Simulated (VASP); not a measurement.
# KYO3 (Pm-3m) in VASP: settings compared, part 2 of 2

VASP 6.6.1. Earlier steps stand in the parts before.

**4. Single point, BLYP+D3(BJ)**

This run uses another cell than the first one, of 17.31 Å³/atom, 1.090 times its volume.

INCAR reads:

```
PREC = Accurate
ENCUT = 520
EDIFF = 1E-7
ISMEAR = 1
SIGMA = 0.05
LREAL = F
LASPH = T
NELM = 60
ALGO = Normal
ISIF = 2
LWAVE = F
LCHARG = F
GGA = B5
ALDAX = 1.0
AGGAX = 1.0
AGGAC = 1.0
ALDAC = 0.0
IVDW = 12
VDW_S6 = 1.0
VDW_S8 = 2.6996
VDW_A1 = 0.4298
VDW_A2 = 4.2359
NBANDS = 27
```

KPOINTS reads:

```
Automatic mesh
0
Gamma
  5 5 5
```

POSCAR reads:

```
KYO3
1.0
    4.4229896305      0.0000000000      0.0000000000
    0.0000000000      4.4229896305      0.0000000000
    0.0000000000      0.0000000000      4.4229896305
K Y O
1 1 3
Direct
    0.0000000000      0.0000000000      0.0000000000
    0.5000000000      0.5000000000      0.5000000000
    0.5000000000      0.5000000000      0.0000000000
    0.5000000000      0.0000000000      0.5000000000
    0.0000000000      0.5000000000      0.5000000000
```

Launch:

```bash
> cat potpaw_PBE.64/K_sv/POTCAR potpaw_PBE.64/Y_sv/POTCAR potpaw_PBE.64/O/POTCAR > POTCAR
> mpirun -np 1 vasp_std > vasp.out
```

Wall time 80 s (1 thread of AMD EPYC 7R13, shared host); peak memory 0.2 GiB.

Results (log left out):

```yaml
Free_energy: -32.3344 eV
Pressure: 0.1 GPa
Band_gap_on_the_k_mesh: none (metal or under the smearing width)
Dispersion_energy_per_atom: -0.390 eV
```

Levels at points of the mesh, in eV from the Fermi level:
```
           k point  band 16  band 17  band 18  band 19  band 20  band 21  band 22  band 23
(0.00, 0.00, 0.00)    -0.27    -0.27     0.13     0.13     0.13     5.84     6.35     6.35
```

Caveat: the PAW data sets were made with another functional, which shifts forces and pressure a little; pairwise dispersion overbinds metals, which lowers pressure and volume.

**5. Relaxation of cell and atoms, BLYP+D3(BJ)**

This run uses another cell than the first one, of 18.20 Å³/atom, 1.146 times its volume.

INCAR reads:

```
SYSTEM = KYO3
PREC = Accurate
ENCUT = 600
EDIFF = 1E-6
ISMEAR = 1
SIGMA = 0.05
LREAL = .False.
LASPH = .True.
NELM = 100
ALGO = Normal
ISIF = 3
LWAVE = .False.
LCHARG = .False.
GGA = B5
ALDAX = 1.0
AGGAX = 1.0
AGGAC = 1.0
ALDAC = 0.0
IVDW = 12
VDW_S6 = 1.0
VDW_S8 = 2.6996
VDW_A1 = 0.4298
VDW_A2 = 4.2359
IBRION = 2
NSW = 100
EDIFFG = -0.01
```

KPOINTS reads:

```
regular mesh
0
Gamma
  5 5 5
  0 0 0
```

Edit POSCAR of step 4 so:

```diff
@@ -2,5 +2,5 @@
 1.0
-    4.4229896305      0.0000000000      0.0000000000
-    0.0000000000      4.4229896305      0.0000000000
-    0.0000000000      0.0000000000      4.4229896305
+    4.4975430000      0.0000000000      0.0000000000
+    0.0000000000      4.4975430000      0.0000000000
+    0.0000000000      0.0000000000      4.4975430000
 K Y O
```

Launch:

```bash
> cat potpaw_PBE.64/K_sv/POTCAR potpaw_PBE.64/Y_sv/POTCAR potpaw_PBE.64/O/POTCAR > POTCAR
> mpirun -np 1 vasp_std > vasp.out
```

It took 3.3 min on 1 thread of AMD EPYC 7R13, shared host; peak memory 0.21 GiB.

Results (log left out):

```
Free energy                            : -32.3414 eV
Relaxed volume                         : 17.31 Å³/atom
Relaxed cell                           : a = 4.423 Å, b = 4.423 Å, c = 4.423 Å, α = 90.00°, β = 90.00°, γ = 90.00°
Space group after relaxing (to 0.05 Å) : Pm-3m (No. 221)
Energy gained by relaxing              : 8.3 meV/atom
Ionic steps                            : 3
Pressure after relaxing                : 0.0 GPa
Band gap on the k mesh                 : none (metal or under the smearing width)
Dispersion energy per atom             : -0.390 eV
```

The path:
| step | energy change (eV) | largest force (eV/Å) | pressure (GPa) | volume (Å³) |
| --- | --- | --- | --- | --- |
| 1 | 0.0000 | 0.0000 | -2.92 | 90.98 |
| 2 | -0.0414 | 0.0000 | -0.09 | 86.68 |
| 3 | -0.0414 | 0.0000 | -0.02 | 86.55 |

Final structure:
```
K Y O
1.0
     4.42341    0.00000    0.00000
     0.00000    4.42341    0.00000
     0.00000    0.00000    4.42341
K Y O
1 1 3
Direct
  0.00000 0.00000 0.00000
  0.50000 0.50000 0.50000
  0.50000 0.50000 0.00000
  0.50000 0.00000 0.50000
  0.00000 0.50000 0.50000
```

Levels at points of the mesh, in eV from the Fermi level:
```csv
k point,band 16,band 17,band 18,band 19,band 20,band 21,band 22,band 23
"(0.00, 0.00, 0.00)",-0.27,-0.27,0.13,0.13,0.13,5.84,6.35,6.35
```

Caveat: the PAW data sets were made with another functional, which shifts forces and pressure a little; pairwise dispersion overbinds metals, which lowers pressure and volume.

**6. Relaxation of cell and atoms, PBEsol+D3(BJ)**

This run uses another cell than the first one, of 18.20 Å³/atom, 1.146 times its volume.

INCAR reads:

```
PREC = Accurate
ENCUT = 600
EDIFF = 1E-6
ISMEAR = 1
SIGMA = 0.05
LREAL = F
LASPH = T
NELM = 60
ALGO = Normal
ISIF = 3
LWAVE = F
LCHARG = F
GGA = PS
IVDW = 12
IBRION = 2
NSW = 100
EDIFFG = -0.01
```

KPOINTS reads:

```
regular mesh
0
Gamma
  5 5 5
```

POSCAR is that of step 5.

Potentials or basis: VASP PAW PBE potentials, release 64 (K_sv, Y_sv, O).

Launch:

```bash
> cat potpaw_PBE.64/K_sv/POTCAR potpaw_PBE.64/Y_sv/POTCAR potpaw_PBE.64/O/POTCAR > POTCAR
> mpirun -np 1 vasp_std > vasp.out
```

OUTCAR:

```text
PREC = Accurate
   ENCUT = 600
   EDIFF = 1E-6
   ISMEAR = 1
   LREAL = F
   LASPH = T
   NELM = 60
   ISIF = 3
   GGA = PS
   IVDW = 12
   IBRION = 2
   NSW = 100
   EDIFFG = -0.01
 IVDW          = 12

 ion  position               nearest neighbor table
   1  0.000  0.000  0.000-   2 3.89   2 3.89   2 3.89   2 3.89   2 3.89   2 3.89   2 3.89   2 3.89

   2  0.500  0.500  0.500-   3 2.25   4 2.25   5 2.25   3 2.25   4 2.25   5 2.25   1 3.89   1 3.89
                             1 3.89   1 3.89   1 3.89   1 3.89   1 3.89   1 3.89
   3  0.500  0.500  0.000-   2 2.25   2 2.25
   4  0.500  0.000  0.500-   2 2.25   2 2.25
   5  0.000  0.500  0.500-   2 2.25   2 2.25

  LATTYP: Found a simple cubic cell.
 ALAT       =     4.4975430000

  Lattice vectors:

 A1 = (   4.4975430000,   0.0000000000,   0.0000000000)
 A2 = (   0.0000000000,   4.4975430000,   0.0000000000)
 A3 = (   0.0000000000,   0.0000000000,   4.4975430000)

Analysis of symmetry for initial positions (statically):
=====================================================================
 Subroutine PRICEL returns:
 Original cell was already a primitive cell.

 Routine SETGRP: Setting up the symmetry group for a
 simple cubic supercell.

 Subroutine GETGRP returns: Found 48 space group operations
 (whereof 48 operations were pure point group operations)
 out of a pool of 48 trial point group operations.

The static configuration has the point symmetry O_h .

Analysis of symmetry for dynamics (positions and initial velocities):
=====================================================================
 Subroutine PRICEL returns:
 Original cell was already a primitive cell.

 Routine SETGRP: Setting up the symmetry group for a
 simple cubic supercell.

 Subroutine GETGRP returns: Found 48 space group operations
 (whereof 48 operations were pure point group operations)
 out of a pool of 48 trial point group operations.

The dynamic configuration has the point symmetry O_h .

 Subroutine INISYM returns: Found 48 space group operations
 (whereof 48 operations are pure point group operations),
 and found     1 'primitive' translations

[... 86 lines left out ...]
   LREAL  =      F    real-space projection
   EDIFFG = -.1E-01   stopping-criterion for IOM
   NSW    =    100    number of steps for IOM
   IBRION =      2    ionic relax: 0-MD 1-quasi-New 2-CG
   NFREE  =      1    steps in history (QN), initial steepest desc. (CG)
   ISIF   =      3    stress and relaxation
   ISYM   =      2    0-nonsym 1-usesym 2-fastsym
   POTIM  = 0.5000    time-step for ionic-motion
   TEBEG  =    0.0;   TEEND  =   0.0 temperature during run
   PSTRESS=    0.0 pullay stress
   NELECT =      38.0000    total number of electrons
   NUPDOWN=      -1.0000    fix difference up-down
   EMIN   =  10.00;   EMAX   =-10.00  energy-range for DOS
   EFERMI =   0.00;   METHOD = LEGACY
   ISMEAR =     1;   SIGMA  =   0.05  broadening in eV -4-tet -1-fermi 0-gaus
   EFERMI_NEDOS =   21; number of points for ismear=-14 and -15
   IALGO  =     38    algorithm
   IMIX   =      4    mixing-type and parameters
     AMIX     =   0.40;   BMIX     =  1.00
     AMIX_MAG =   1.60;   BMIX_MAG =  1.00
  volume/ion in A,a.u.               =      18.20       122.79
  Fermi-wavevector in a.u.,A,eV,Ry     =   1.223754  2.312559 20.375721  1.497573
  Thomas-Fermi vector in A             =   2.358853
   LORBIT       =      0    0 simple, 1 ext, 2 COOP (PROOUT), +10 PAW based schemes
   GGA     = PS    functional components
   LHFCALC =     F    Hartree Fock is set to
   AEXX    =    0.0000 exact exchange contribution
   IVDW    =    12    specifies the selected vdW correction
   LEPSILON=     F    determine dielectric tensor
   LRPA    =     F    only Hartree local field effects (RPA)
 conjugate gradient relaxation of ions
 non-spin polarized calculation
 Methfessel and Paxton  Order N= 1 SIGMA  =   0.05
  energy-cutoff  :      600.00
  volume of cell :       90.98
 maximum number of plane-waves:      3048
 NGX is ok and might be reduce to    36
   NGX = 17   NGY = 17   NGZ = 17

--------------------------------------- Ionic step        1  -------------------------------------------

 number of electron      37.9999998 magnetization

 Free energy of the ion-electron system (eV)
  ---------------------------------------------------
  ext. energy  EPLUGINS =         0.00000000
  ---------------------------------------------------
  free energy    TOTEN  =       -32.57658938 eV

  energy without entropy =      -32.57769703  energy(sigma->0) =      -32.57695860

------------------------ aborting loop because EDIFF is reached ----------------------------------------

 Edisp (eV)   -0.77226

 E8    (eV) :    -0.5271
[... 77 lines left out ...]
--------------------------------------- Ionic step        3  -------------------------------------------

 number of electron      37.9999999 magnetization

 Free energy of the ion-electron system (eV)
  ---------------------------------------------------
  ext. energy  EPLUGINS =         0.00000000
  ---------------------------------------------------
  free energy    TOTEN  =       -32.68793858 eV

  energy without entropy =      -32.68748928  energy(sigma->0) =      -32.68778882

 E-fermi :  -0.6628     XC(G=0):  -9.7317

 val. band max:       -0.6836794297   @ k =   0.4000   0.2000   0.2000
 cond. band min:      -0.6378405142   @ k =   0.4000   0.2000   0.0000
 fundamental gap:      0.0458389155
 Fermi energy:        -0.6628147621

 k-point     1 :       0.0000    0.0000    0.0000
  band No.  band energies     occupation
      1     -39.0560      2.00000
      2     -27.6644      2.00000
      3     -19.4103      2.00000
      4     -19.4103      2.00000
      5     -19.4103      2.00000
      6     -16.3216      2.00000
[... 285 lines left out ...]
  FREE ENERGIE OF THE ION-ELECTRON SYSTEM (eV)
  ---------------------------------------------------
  free  energy   TOTEN  =       -33.5595269789 eV

  energy  without entropy=      -33.5590776821  energy(sigma->0) =      -33.55937721

 reached required accuracy - stopping structural energy minimisation
```

OSZICAR:

```text
N       E                     dE             d eps       ncg     rms          rms(c)
DAV:   1     0.293050509882E+03    0.29305E+03   -0.21559E+04   460   0.177E+03
DAV:   2    -0.166243637184E+02   -0.30967E+03   -0.30671E+03   625   0.408E+02
DAV:   3    -0.348644756439E+02   -0.18240E+02   -0.18146E+02   628   0.930E+01
[... 30 lines left out ...]
DAV:   5    -0.326878599167E+02   -0.74232E-04   -0.92048E-04   763   0.139E-01    0.170E-01
DAV:   6    -0.326879350275E+02   -0.75111E-04   -0.15949E-04   748   0.555E-02    0.108E-02
DAV:   7    -0.326879369342E+02   -0.19067E-05   -0.13400E-05   633   0.169E-02    0.612E-03
DAV:   8    -0.326879388030E+02   -0.18687E-05   -0.17547E-06   462   0.108E-02    0.573E-03
DAV:   9    -0.326879385810E+02    0.22196E-06   -0.24082E-07   356   0.388E-03
   3 F= -.33559527E+02 E0= -.33559377E+02  d E =-.210676E+00
```

CONTCAR:

```text
KYO3
   1.00000000000000
     4.3288156079084468   -0.0000000000000000    0.0000000000000000
     0.0000000000000000    4.3288156079084468   -0.0000000000000000
     0.0000000000000000   -0.0000000000000000    4.3288156079084468
  K               Y               O
     1     1     3
Direct
     0.0000000000000000    0.0000000000000000    0.0000000000000000
     0.5000000000000000    0.5000000000000000    0.5000000000000000
     0.5000000000000000    0.5000000000000000    0.0000000000000000
     0.5000000000000000    0.0000000000000000    0.5000000000000000
     0.0000000000000000    0.5000000000000000    0.5000000000000000

  0.00000000E+00  0.00000000E+00  0.00000000E+00
  0.00000000E+00  0.00000000E+00  0.00000000E+00
  0.00000000E+00  0.00000000E+00  0.00000000E+00
  0.00000000E+00  0.00000000E+00  0.00000000E+00
  0.00000000E+00  0.00000000E+00  0.00000000E+00
```

Run time: 2 min. Hardware: 1 thread of AMD EPYC 7R13, shared host; peak memory 0.21 GiB.

Results:

```
Free energy                            : -33.5595 eV
Relaxed volume                         : 16.22 Å³/atom
Relaxed cell                           : a = 4.329 Å, b = 4.329 Å, c = 4.329 Å, α = 90.00°, β = 90.00°, γ = 90.00°
Space group after relaxing (to 0.05 Å) : Pm-3m (No. 221)
Energy gained by relaxing              : 42.1 meV/atom
Ionic steps                            : 3
Pressure after relaxing                : 0.0 GPa
Band gap on the k mesh                 : none (metal or under the smearing width)
Dispersion energy per atom             : -0.174 eV
```

The path:
| step | energy change (eV) | largest force (eV/Å) | pressure (GPa) | volume (Å³) |
| --- | --- | --- | --- | --- |
| 1 | 0.0000 | 0.0000 | -6.36 | 90.98 |
| 2 | -0.2094 | 0.0000 | -0.55 | 81.79 |
| 3 | -0.2107 | 0.0000 | -0.05 | 81.12 |

Final structure:
```xyz
5
Lattice="4.3288 0.0000 0.0000 0.0000 4.3288 0.0000 0.0000 0.0000 4.3288" Properties=species:S:1:pos:R:3 pbc="T T T"
K     0.0000    0.0000    0.0000
Y     2.1644    2.1644    2.1644
O     2.1644    2.1644    0.0000
O     2.1644    0.0000    2.1644
O     0.0000    2.1644    2.1644
```

Caveat: the PAW data sets were made with another functional, which shifts forces and pressure a little; pairwise dispersion overbinds metals, which lowers pressure and volume.

**7. Relaxation of cell and atoms, LDA**

This run uses another cell than the first one, of 18.20 Å³/atom, 1.146 times its volume.

INCAR reads:

```
SYSTEM = KYO3
  PREC = Accurate
  ENCUT = 600
  EDIFF = 1E-6
  ISMEAR = 1
  SIGMA = 0.05
  LREAL = .False.
  LASPH = .True.
  NELM = 100
  ALGO = Normal
  ISIF = 3
  LWAVE = .False.
  LCHARG = .False.
  GGA = CA
  IBRION = 2
  NSW = 100
  EDIFFG = -0.01
```

KPOINTS reads:

```
regular mesh
0
Gamma
  5 5 5
  0 0 0
```

POSCAR is that of step 6.

Potentials or basis: VASP PAW LDA potentials, release 64 (K_sv, Y_sv, O).

Launch:

```bash
> cat potpaw_LDA.64/K_sv/POTCAR potpaw_LDA.64/Y_sv/POTCAR potpaw_LDA.64/O/POTCAR > POTCAR
> mpirun -np 1 vasp_std > vasp.out
```

Wall time 1.7 min (1 thread of AMD EPYC 7R13, shared host); peak memory 0.17 GiB.

It converged, with:

```yaml
Free_energy: -34.4044 eV
Relaxed_volume: 15.87 Å³/atom
Relaxed_cell: a = 4.297 Å, b = 4.297 Å, c = 4.297 Å, α = 90.00°, β = 90.00°, γ = 90.00°
Space_group_after_relaxing_to_0.05_Å: Pm-3m (No. 221)
Energy_gained_by_relaxing: 60.4 meV/atom
Ionic_steps: 3
Pressure_after_relaxing: 0.0 GPa
Band_gap_on_the_k_mesh: none (metal or under the smearing width)
```

Step by step:
```
step  energy change (eV)  largest force (eV/Å)  pressure (GPa)  volume (Å³)
   1              0.0000                0.0000           -7.67        90.98
   2             -0.3011                0.0000           -0.54        79.98
   3             -0.3021                0.0000            0.01        79.36
```

Final structure:
```yaml
crystal:
  lattice:
    - [4.29730, 0.00000, 0.00000]
    - [0.00000, 4.29730, 0.00000]
    - [0.00000, 0.00000, 4.29730]
  atoms:
    - { symbol: K, position: [0.00000, 0.00000, 0.00000] }
    - { symbol: Y, position: [0.50000, 0.50000, 0.50000] }
    - { symbol: O, position: [0.50000, 0.50000, 0.00000] }
    - { symbol: O, position: [0.50000, 0.00000, 0.50000] }
    - { symbol: O, position: [0.00000, 0.50000, 0.50000] }
```

Levels at points of the mesh, in eV from the Fermi level:
| k point | band 17 | band 18 | band 19 | band 20 | band 21 | band 22 |
| --- | --- | --- | --- | --- | --- | --- |
| (0.00, 0.00, 0.00) | -0.37 | 0.14 | 0.14 | 0.14 | 5.90 | 6.20 |

**8. The runs side by side**

```csv
task,level,potentials or basis,cell,cutoff (eV),gap on the mesh (eV),pressure (GPa),relaxed volume (Å³/atom)
single point,LDA,"VASP PAW LDA potentials, release 64 (K_sv, Y_sv, O)","Pm-3m, 15.87 Å³/atom",520,none,0.2,-
single point,PBEsol+D3(BJ),"VASP PAW PBE potentials, release 64 (K_sv, Y_sv, O)","Pm-3m, 16.22 Å³/atom",520,none,0.1,-
single point,BLYP+D3(BJ),"VASP PAW PBE potentials, release 64 (K_sv, Y_sv, O)","Pm-3m, 17.31 Å³/atom",520,none,0.1,-
relaxation of cell and atoms,BLYP+D3(BJ),"VASP PAW PBE potentials, release 64 (K_sv, Y_sv, O)",relaxed,600,none,0.0,17.31
relaxation of cell and atoms,PBEsol+D3(BJ),"VASP PAW PBE potentials, release 64 (K_sv, Y_sv, O)",relaxed,600,none,0.0,16.22
relaxation of cell and atoms,LDA,"VASP PAW LDA potentials, release 64 (K_sv, Y_sv, O)",relaxed,600,none,0.0,15.87
```

Alike in all rows: no spin polarisation; k mesh 5 × 5 × 5; smearing methfessel-paxton 0.05 eV.

Caveats: the PAW data sets were made with another functional, which shifts forces and pressure a little (some runs); pairwise dispersion overbinds metals, which lowers pressure and volume (some runs).

Total energies depend on the potentials used, so only differences within one code and one set of settings carry meaning.
